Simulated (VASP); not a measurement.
# ScPt3 (Pm-3m) in VASP: further runs

Runs on ScPt3. Level: PBEsol. Tasks: single point.

Everything below comes from runs of VASP 6.6.1. Logs are shortened: lines on timing, memory, paths and dates and some standing lists are left out, and cuts for length are marked.

### 1 The cell of the first run

The structure is cubic, space group Pm-3m (No. 221). Conventional cell: a = 3.958 Å, b = 3.958 Å, c = 3.958 Å, α = 90.00°, β = 90.00°, γ = 90.00°. Within 3.7 Å of Sc (site symmetry m-3m) lie 12 Pt at 2.80 Å. Within 3.7 Å of Pt (site symmetry 4/mmm) lie 4 Sc at 2.80 Å and 8 Pt at 2.80 Å.

### 2 Single point, PBEsol

Contents of INCAR:

```
SYSTEM = ScPt3
ALGO = Normal ; EDIFF = 1E-7
ENCUT = 520 ; GGA = PS
ISIF = 2 ; ISMEAR = 0
LASPH = .True. ; LCHARG = .False.
LREAL = .False. ; LWAVE = .False.
NBANDS = 28 ; NELM = 60
PREC = Accurate ; SIGMA = 0.1
```

Contents of KPOINTS:

```
k-points
0
Gamma
  4 4 4
  0 0 0
```

Contents of POSCAR:

```
ScPt3
1.0
    3.9580000000      0.0000000000      0.0000000000
    0.0000000000      3.9580000000      0.0000000000
    0.0000000000      0.0000000000      3.9580000000
Sc Pt
1 3
Direct
    0.0000000000      0.0000000000      0.0000000000
    0.0000000000      0.5000000000      0.5000000000
    0.5000000000      0.0000000000      0.5000000000
    0.5000000000      0.5000000000      0.0000000000
```

Potentials or basis: VASP PAW PBE potentials, release 64 (Sc_sv, Pt).

Started as:

```console
> cat potpaw_PBE.64/Sc_sv/POTCAR potpaw_PBE.64/Pt/POTCAR > POTCAR
> mpirun -np 1 vasp_std > vasp.out
```

OUTCAR:

```text
SYSTEM = ScPt3
   EDIFF = 1E-7
   ENCUT = 520
   GGA = PS
   ISIF = 2
   ISMEAR = 0
   LASPH = .True.
   LREAL = .False.
   NELM = 60
   PREC = Accurate

 ion  position               nearest neighbor table
   1  0.000  0.000  0.000-   2 2.80   3 2.80   4 2.80   2 2.80   3 2.80   2 2.80   4 2.80   2 2.80
                             3 2.80   4 2.80   3 2.80   4 2.80
   2  0.000  0.500  0.500-   1 2.80   3 2.80   4 2.80   1 2.80   4 2.80   1 2.80   3 2.80   1 2.80
                             3 2.80   4 2.80   4 2.80   3 2.80
   3  0.500  0.000  0.500-   1 2.80   2 2.80   4 2.80   1 2.80   4 2.80   2 2.80   4 2.80   4 2.80
                             1 2.80   2 2.80   1 2.80   2 2.80
   4  0.500  0.500  0.000-   1 2.80   2 2.80   3 2.80   2 2.80   3 2.80   1 2.80   3 2.80   3 2.80
                             1 2.80   2 2.80   2 2.80   1 2.80

  LATTYP: Found a simple cubic cell.
 ALAT       =     3.9580000000

  Lattice vectors:

 A1 = (   3.9580000000,   0.0000000000,   0.0000000000)
 A2 = (   0.0000000000,   3.9580000000,   0.0000000000)
 A3 = (   0.0000000000,   0.0000000000,   3.9580000000)

Analysis of symmetry for initial positions (statically):
=====================================================================
 Subroutine PRICEL returns:
 Original cell was already a primitive cell.

 Routine SETGRP: Setting up the symmetry group for a
 simple cubic supercell.

 Subroutine GETGRP returns: Found 48 space group operations
 (whereof 48 operations were pure point group operations)
 out of a pool of 48 trial point group operations.

The static configuration has the point symmetry O_h .

Analysis of symmetry for dynamics (positions and initial velocities):
=====================================================================
 Subroutine PRICEL returns:
 Original cell was already a primitive cell.

 Routine SETGRP: Setting up the symmetry group for a
 simple cubic supercell.

 Subroutine GETGRP returns: Found 48 space group operations
 (whereof 48 operations were pure point group operations)
 out of a pool of 48 trial point group operations.

The dynamic configuration has the point symmetry O_h .

 Subroutine INISYM returns: Found 48 space group operations
 (whereof 48 operations are pure point group operations),
 and found     1 'primitive' translations

----------------------------------------------------------------------------------------

                                     Primitive cell

  volume of cell :      62.0051

  direct lattice vectors                    reciprocal lattice vectors
     3.958000000  0.000000000  0.000000000     0.252652855  0.000000000  0.000000000
     0.000000000  3.958000000  0.000000000     0.000000000  0.252652855  0.000000000
     0.000000000  0.000000000  3.958000000     0.000000000  0.000000000  0.252652855

  length of vectors
     3.958000000  3.958000000  3.958000000     0.252652855  0.252652855  0.252652855

  position of ions in fractional coordinates (direct lattice)
     0.000000000  0.000000000  0.000000000
     0.000000000  0.500000000  0.500000000
     0.500000000  0.000000000  0.500000000
     0.500000000  0.500000000  0.000000000

  ion indices of the primitive-cell ions
   primitive index   ion index
                 1           1
                 2           2
                 3           3
                 4           4

----------------------------------------------------------------------------------------

 KPOINTS: k-points

Automatic generation of k-mesh.
 Grid dimensions read from file:
 generate k-points for:    4    4    4

 Generating k-lattice:

  Cartesian coordinates                     Fractional coordinates (reciprocal lattice)
     0.063163214  0.000000000  0.000000000     0.250000000  0.000000000  0.000000000
     0.000000000  0.063163214  0.000000000     0.000000000  0.250000000  0.000000000
     0.000000000  0.000000000  0.063163214     0.000000000  0.000000000  0.250000000

  Length of vectors
     0.063163214  0.063163214  0.063163214

  Shift w.r.t. Gamma in fractional coordinates (k-lattice)
     0.000000000  0.000000000  0.000000000

 Subroutine IBZKPT returns following result:
 ===========================================

 Found     10 irreducible k-points:

 Following reciprocal coordinates:
            Coordinates               Weight
  0.000000  0.000000  0.000000      1.000000
  0.250000  0.000000  0.000000      6.000000
  0.500000  0.000000  0.000000      3.000000
  0.250000  0.250000  0.000000     12.000000
  0.500000  0.250000  0.000000     12.000000
  0.500000  0.500000  0.000000      3.000000
  0.250000  0.250000  0.250000      8.000000
  0.500000  0.250000  0.250000     12.000000
  0.500000  0.500000  0.250000      6.000000
  0.500000  0.500000  0.500000      1.000000
   k-points           NKPTS =     10   k-points in BZ     NKDIM =     10   number of bands    NBANDS=     28
   number of dos      NEDOS =    301   number of ions     NIONS =      4
[... 35 lines left out ...]
     AMIX     =   0.40;   BMIX     =  1.00
     AMIX_MAG =   1.60;   BMIX_MAG =  1.00
  volume/ion in A,a.u.               =      15.50       104.61
  Fermi-wavevector in a.u.,A,eV,Ry     =   1.426243  2.695209 27.676568  2.034170
  Thomas-Fermi vector in A             =   2.546541
   LORBIT       =      0    0 simple, 1 ext, 2 COOP (PROOUT), +10 PAW based schemes
   GGA     = PS    functional components
   LHFCALC =     F    Hartree Fock is set to
   AEXX    =    0.0000 exact exchange contribution
   IVDW    =     0    specifies the selected vdW correction
   LEPSILON=     F    determine dielectric tensor
   LRPA    =     F    only Hartree local field effects (RPA)
 non-spin polarized calculation
 Gauss-broadening in eV      SIGMA  =   0.10
  energy-cutoff  :      520.00
  volume of cell :       62.01
 maximum number of plane-waves:      1743
 NGX is ok and might be reduce to    30
   NGX = 15   NGY = 15   NGZ = 15

 number of electron      41.0000011 magnetization

 Free energy of the ion-electron system (eV)
  ---------------------------------------------------
  ext. energy  EPLUGINS =         0.00000000
  ---------------------------------------------------
  free energy    TOTEN  =       -31.74674202 eV

  energy without entropy =      -31.73480311  energy(sigma->0) =      -31.74077256

 E-fermi :   9.4947     XC(G=0): -13.1184

 val. band max:        9.3729489397   @ k =   0.5000   0.2500   0.2500
 cond. band min:       9.5259676594   @ k =   0.2500   0.2500   0.2500
 fundamental gap:      0.1530187198
 Fermi energy:         9.4946771414

 k-point     1 :       0.0000    0.0000    0.0000
  band No.  band energies     occupation
      1     -39.1651      2.00000
      2     -17.9219      2.00000
      3     -17.9219      2.00000
      4     -17.9219      2.00000
      5       0.4229      2.00000
      6       3.2428      2.00000
[... 20 lines left out ...]
     27      14.0428      0.00000
     28      14.0428      0.00000

 k-point     2 :       0.2500    0.0000    0.0000
  band No.  band energies     occupation
      1     -39.1632      2.00000
      2     -17.9522      2.00000
      3     -17.9263      2.00000
      4     -17.9263      2.00000
      5       1.2037      2.00000
      6       3.6791      2.00000
[... 20 lines left out ...]
     27      15.5463      0.00000
     28      15.5463      0.00000

 k-point     3 :       0.5000    0.0000    0.0000
  band No.  band energies     occupation
      1     -39.1613      2.00000
      2     -17.9823      2.00000
      3     -17.9307      2.00000
      4     -17.9307      2.00000
      5       2.5740      2.00000
      6       3.7914      2.00000
[... 20 lines left out ...]
     27      16.4557      0.00000
     28      18.3484      0.00000

 k-point     4 :       0.2500    0.2500    0.0000
  band No.  band energies     occupation
      1     -39.1618      2.00000
      2     -17.9564      2.00000
      3     -17.9442      2.00000
      4     -17.9304      2.00000
      5       1.8929      2.00000
      6       4.1146      2.00000
[... 144 lines left out ...]
     27      15.0938      0.00000
     28      15.5246      0.00000

 k-point     9 :       0.5000    0.5000    0.2500
  band No.  band energies     occupation
      1     -39.1597      2.00000
      2     -17.9575      2.00000
      3     -17.9575      2.00000
      4     -17.9438      2.00000
      5       3.4653      2.00000
      6       3.4653      2.00000
[... 20 lines left out ...]
     27      14.0522      0.00000
     28      14.3752      0.00000

 k-point    10 :       0.5000    0.5000    0.5000
  band No.  band energies     occupation
      1     -39.1599      2.00000
      2     -17.9490      2.00000
      3     -17.9490      2.00000
      4     -17.9490      2.00000
      5       3.0325      2.00000
      6       3.0325      2.00000
[... 20 lines left out ...]
     27      13.5383      0.00000
     28      13.5383      0.00000

------------------------ aborting loop because EDIFF is reached ----------------------------------------

  FORCE on cell =-STRESS in cart. coord.  units (eV):
  Direction    XX          YY          ZZ          XY          YZ          ZX
  --------------------------------------------------------------------------------------
  -------------------------------------------------------------------------------------
  Total       -0.4676088     -0.4676088     -0.4676088     -0.0000000     -0.0000000     -0.0000000
  in kB      -12.0827527    -12.0827527    -12.0827527     -0.0000000     -0.0000000     -0.0000000
  external PRESSURE =     -12.0827527 kB  Pullay stress =       0.0000000 kB

 VOLUME and BASIS-vectors are now :
 -----------------------------------------------------------------------------
  energy-cutoff  :      520.00
  volume of cell :       62.01
      direct lattice vectors                 reciprocal lattice vectors
     3.958000000  0.000000000  0.000000000     0.252652855  0.000000000  0.000000000
     0.000000000  3.958000000  0.000000000     0.000000000  0.252652855  0.000000000
     0.000000000  0.000000000  3.958000000     0.000000000  0.000000000  0.252652855

 POSITION                                       TOTAL-FORCE (eV/Angst)
 -----------------------------------------------------------------------------------
      0.00000      0.00000      0.00000         0.000000      0.000000      0.000000
      0.00000      1.97900      1.97900         0.000000      0.000000      0.000000
      1.97900      0.00000      1.97900         0.000000      0.000000      0.000000
      1.97900      1.97900      0.00000         0.000000      0.000000      0.000000
 -----------------------------------------------------------------------------------
    total drift:                                0.000000      0.000000     -0.000000

  FREE ENERGIE OF THE ION-ELECTRON SYSTEM (eV)
  ---------------------------------------------------
  free  energy   TOTEN  =       -31.7467420205 eV

  energy  without entropy=      -31.7348031089  energy(sigma->0) =      -31.74077256
```

Run time: 26 s. Hardware: 1 thread of Intel Xeon 8259CL, shared host; peak memory 0.17 GiB.

What came out:

```yaml
Free_energy: -31.7467 eV
Pressure: -1.2 GPa
Band_gap_on_the_k_mesh: zero (an odd number of electrons rules out a gap without spin polarisation)
```

Levels at points of the mesh, in eV from the Fermi level:
| k point | band 16 | band 17 | band 18 | band 19 | band 20 | band 21 | band 22 | band 23 | band 24 | band 25 |
| --- | --- | --- | --- | --- | --- | --- | --- | --- | --- | --- |
| (0.00, 0.00, 0.00) | -0.94 | 0.07 | 0.58 | 0.58 | 0.58 | 2.49 | 2.49 | 2.49 | 3.45 | 3.45 |
| (0.50, 0.00, 0.00) | -2.30 | -1.91 | -1.91 | -1.88 | -0.71 | 0.58 | 1.81 | 1.81 | 2.80 | 2.92 |
| (0.50, 0.50, 0.00) | -2.43 | -2.32 | -2.32 | -1.57 | -1.56 | -1.08 | 2.03 | 2.03 | 2.41 | 2.41 |
| (0.50, 0.50, 0.50) | -2.09 | -0.27 | 0.13 | 0.13 | 0.13 | 0.43 | 0.43 | 0.43 | 2.74 | 2.74 |

Caveat: the k points lie up to 0.40 Å⁻¹ apart, too coarse for converged energies and pressures of a metal; the PAW data sets were made with another functional, which shifts forces and pressure a little; spin-orbit coupling is left out, which moves the levels of the heavy elements.

### 3 Single point, PBEsol (13.57 Å³/atom)

This run uses another cell than the first one, of 13.57 Å³/atom.

Contents of INCAR:

```
PREC = Accurate
ENCUT = 520
EDIFF = 1E-7
ISMEAR = 0
SIGMA = 0.1
LREAL = F
LASPH = T
NELM = 60
ALGO = Normal
ISIF = 2
LWAVE = F
LCHARG = F
GGA = PS
NBANDS = 28
```

Contents of KPOINTS:

```
Automatic mesh
0
Gamma
  10 10 10
```

Contents of POSCAR:

```
ScPt3
1.0
    3.7866770669      0.0000000000      0.0000000000
    0.0000000000      3.7866770669      0.0000000000
    0.0000000000      0.0000000000      3.7866770669
Sc Pt
1 3
Direct
    0.0000000000      0.0000000000      0.0000000000
    0.0000000000      0.5000000000      0.5000000000
    0.5000000000      0.0000000000      0.5000000000
    0.5000000000      0.5000000000      0.0000000000
```

Potentials or basis: VASP PAW PBE potentials, release 64 (Sc_sv, Pt).

Started as:

```console
> cat potpaw_PBE.64/Sc_sv/POTCAR potpaw_PBE.64/Pt/POTCAR > POTCAR
> mpirun -np 1 vasp_std > vasp.out
```

It took 88 s on 1 thread of Intel Xeon 8259CL, shared host; peak memory 0.21 GiB.

Results (log left out):

- Free energy: -30.9226 eV
- Pressure: 40.5 GPa
- Band gap on the k mesh: zero (an odd number of electrons rules out a gap without spin polarisation)

Levels at points of the mesh, in eV from the Fermi level:
```csv
k point,band 17,band 18,band 19,band 20,band 21,band 22,band 23,band 24,band 25,band 26
"(0.00, 0.00, 0.00)",0.08,0.67,0.67,0.67,2.52,2.52,2.52,3.84,3.84,5.10
"(0.50, 0.00, 0.00)",-2.40,-2.40,-2.39,-0.94,0.68,1.72,1.72,2.98,3.00,4.99
"(0.50, 0.50, 0.00)",-2.97,-2.97,-2.04,-1.97,-1.61,2.43,2.43,2.44,2.44,3.01
"(0.50, 0.50, 0.50)",-0.87,0.12,0.12,0.12,0.31,0.31,0.31,3.11,3.11,3.11
```

Caveat: the cell stands under pressure; the PAW data sets were made with another functional, which shifts forces and pressure a little; spin-orbit coupling is left out, which moves the levels of the heavy elements.

### 4 Single point, PBEsol (14.04 Å³/atom)

This run uses another cell than the first one, of 14.04 Å³/atom.

Contents of INCAR:

```
SYSTEM = ScPt3
PREC = Accurate
ENCUT = 520
EDIFF = 1E-6
ISMEAR = 0
SIGMA = 0.1
LREAL = .False.
LASPH = .True.
NELM = 80
ALGO = Normal
ISIF = 2
LWAVE = .False.
LCHARG = .False.
GGA = PS
NBANDS = 28
```

Contents of KPOINTS:

```
Automatic mesh
0
Gamma
  10 10 10
  0 0 0
```

Contents of POSCAR:

```
ScPt3
1.0
    3.8292275617      0.0000000000      0.0000000000
    0.0000000000      3.8292275617      0.0000000000
    0.0000000000      0.0000000000      3.8292275617
Sc Pt
1 3
Direct
    0.0000000000      0.0000000000      0.0000000000
    0.0000000000      0.5000000000      0.5000000000
    0.5000000000      0.0000000000      0.5000000000
    0.5000000000      0.5000000000      0.0000000000
```

Started as:

```console
> cat potpaw_PBE.64/Sc_sv/POTCAR potpaw_PBE.64/Pt/POTCAR > POTCAR
> mpirun -np 1 vasp_std > vasp.out
```

Run time: 94 s. Hardware: 1 thread of Intel Xeon 8259CL, shared host; peak memory 0.21 GiB.

Results (log left out):

```
Free energy            : -31.3144 eV
Pressure               : 27.4 GPa
Band gap on the k mesh : zero (an odd number of electrons rules out a gap without spin polarisation)
```

Levels at points of the mesh, in eV from the Fermi level:
| k point | band 17 | band 18 | band 19 | band 20 | band 21 | band 22 | band 23 | band 24 | band 25 | band 26 |
| --- | --- | --- | --- | --- | --- | --- | --- | --- | --- | --- |
| (0.00, 0.00, 0.00) | 0.06 | 0.63 | 0.63 | 0.63 | 2.49 | 2.49 | 2.49 | 3.74 | 3.74 | 4.96 |
| (0.50, 0.00, 0.00) | -2.28 | -2.28 | -2.26 | -0.90 | 0.63 | 1.74 | 1.74 | 2.94 | 2.97 | 4.84 |
| (0.50, 0.50, 0.00) | -2.81 | -2.81 | -1.93 | -1.87 | -1.47 | 2.30 | 2.30 | 2.43 | 2.43 | 3.00 |
| (0.50, 0.50, 0.50) | -0.74 | 0.11 | 0.11 | 0.11 | 0.32 | 0.32 | 0.32 | 3.00 | 3.00 | 3.00 |

Caveat: the cell stands under pressure; the PAW data sets were made with another functional, which shifts forces and pressure a little; spin-orbit coupling is left out, which moves the levels of the heavy elements.

### 5 Single point, PBEsol (14.50 Å³/atom)

This run uses another cell than the first one, of 14.50 Å³/atom.

Contents of INCAR:

```
PREC = Accurate
ENCUT = 520
EDIFF = 1E-6
ISMEAR = 0
SIGMA = 0.1
LREAL = False
LASPH = True
NELM = 80
ALGO = Fast
ISIF = 2
LWAVE = False
LCHARG = True
GGA = PS
LELF = True
LVHAR = True
NBANDS = 28
```

Contents of KPOINTS:

```
Automatic mesh
0
Gamma
  10 10 10
```

Contents of POSCAR:

```
ScPt3
1.0
    3.8708528615      0.0000000000      0.0000000000
    0.0000000000      3.8708528615      0.0000000000
    0.0000000000      0.0000000000      3.8708528615
Sc Pt
1 3
Direct
    0.0000000000      0.0000000000      0.0000000000
    0.0000000000      0.5000000000      0.5000000000
    0.5000000000      0.0000000000      0.5000000000
    0.5000000000      0.5000000000      0.0000000000
```

Started as:

```console
> cat potpaw_PBE.64/Sc_sv/POTCAR potpaw_PBE.64/Pt/POTCAR > POTCAR
> mpirun -np 1 vasp_std > vasp.out
```

Run time: 2.2 min. Hardware: 1 thread of Intel Xeon 8259CL, shared host; peak memory 0.22 GiB.

It converged, with:

| Item | Value |
| --- | --- |
| Free energy | -31.5687 eV |
| Pressure | 16.6 GPa |
| Band gap on the k mesh | zero (an odd number of electrons rules out a gap without spin polarisation) |

Levels at points of the mesh, in eV from the Fermi level:
| k point | band 17 | band 18 | band 19 | band 20 | band 21 | band 22 | band 23 | band 24 | band 25 | band 26 |
| --- | --- | --- | --- | --- | --- | --- | --- | --- | --- | --- |
| (0.00, 0.00, 0.00) | 0.05 | 0.59 | 0.59 | 0.59 | 2.47 | 2.47 | 2.47 | 3.63 | 3.63 | 4.82 |
| (0.50, 0.00, 0.00) | -2.17 | -2.17 | -2.15 | -0.85 | 0.59 | 1.76 | 1.76 | 2.89 | 2.96 | 4.71 |
| (0.50, 0.50, 0.00) | -2.66 | -2.66 | -1.82 | -1.78 | -1.35 | 2.19 | 2.19 | 2.42 | 2.42 | 2.99 |
| (0.50, 0.50, 0.50) | -0.61 | 0.09 | 0.09 | 0.09 | 0.34 | 0.34 | 0.34 | 2.89 | 2.89 | 2.89 |

Caveat: the cell stands under pressure; the PAW data sets were made with another functional, which shifts forces and pressure a little; spin-orbit coupling is left out, which moves the levels of the heavy elements.

### 6 The runs side by side

```tsv
cell	k mesh	gap on the mesh (eV)	pressure (GPa)
a = 3.958 Å, 4 atoms	4 × 4 × 4	none	-1.2
a = 3.787 Å, 4 atoms	10 × 10 × 10	none	40.5
a = 3.829 Å, 4 atoms	10 × 10 × 10	none	27.4
a = 3.871 Å, 4 atoms	10 × 10 × 10	none	16.6
```

Alike in all rows: task single point; level PBEsol; potentials or basis VASP PAW PBE potentials, release 64 (Sc_sv, Pt); no spin polarisation; cutoff (eV) 520; smearing gaussian 0.1 eV.

Caveats: some runs use coarse meshes; the PAW data sets were made with another functional, which shifts forces and pressure a little; spin-orbit coupling is left out, which moves the levels of the heavy elements; the cell stands under pressure (at least some runs).

Total energies depend on the potentials used, so only differences within one code and one set of settings carry meaning.

The gap in the log of VASP goes by the Fermi energy; the results here count the filled bands.